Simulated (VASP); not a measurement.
# HfN: vacuum levels of a slab or layer

HfN, slab, 4 atoms in the cell. PBE; PAW potentials Hf_pv, N (PBE set).

Crystal: HfN, F-43m; Vacuum (Å): 25; k-point spacing in the plane (1/Å): 0.12; Face: (1 1 1); Atomic planes: 4; Dipole correction: yes; Starting cell: bulk cell relaxed first with the same functional.

## Input

INCAR:
```
PREC = Accurate
ENCUT = 725
EDIFF = 1E-7
ISMEAR = 0
SIGMA = 0.1
LREAL = False
LASPH = True
ALGO = Normal
NELM = 150
LWAVE = False
LCHARG = False
GGA = PE
KPAR = 4
LVHAR = True
LVACPOTAV = True
LDIPOL = True
IDIPOL = 3
DIPOL = 0.5 0.5 0.5
AMIN = 0.01
```

KPOINTS:
```
Automatic mesh
0
Gamma
  18 18 1
  0 0 0
```

POSCAR:
```
HfN
1.0
    3.4693148970      0.0000000000      0.0000000000
   -1.7346574485      3.0045148345      0.0000000000
    0.0000000000      0.0000000000     28.5408546901
Hf N
2 2
Direct
    0.2500000000      0.1250000000      0.4379686641
    0.9166666667      0.4583333333      0.5372188016
    0.9166666667      0.4583333333      0.4627811984
    0.5833333333      0.7916666667      0.5620313359
```

Commands:
```
cat potpaw_PBE.64/Hf_pv/POTCAR potpaw_PBE.64/N/POTCAR > POTCAR
mpirun -np 4 vasp_std > vasp.out
```

## Result

- Work function, upper and lower face (eV): 5.39, 4.65
- Gap on the mesh (eV): 0.00

Work function: 5.39 eV on the upper face and 4.65 eV on the lower.

Limits: This is an ideal polar cut with unlike, charged faces; real surfaces reconstruct or end otherwise.

VASP 6.6.1 took 201 s on 4 cores (Intel Xeon 6975P-C (Granite Rapids)), a shared host.
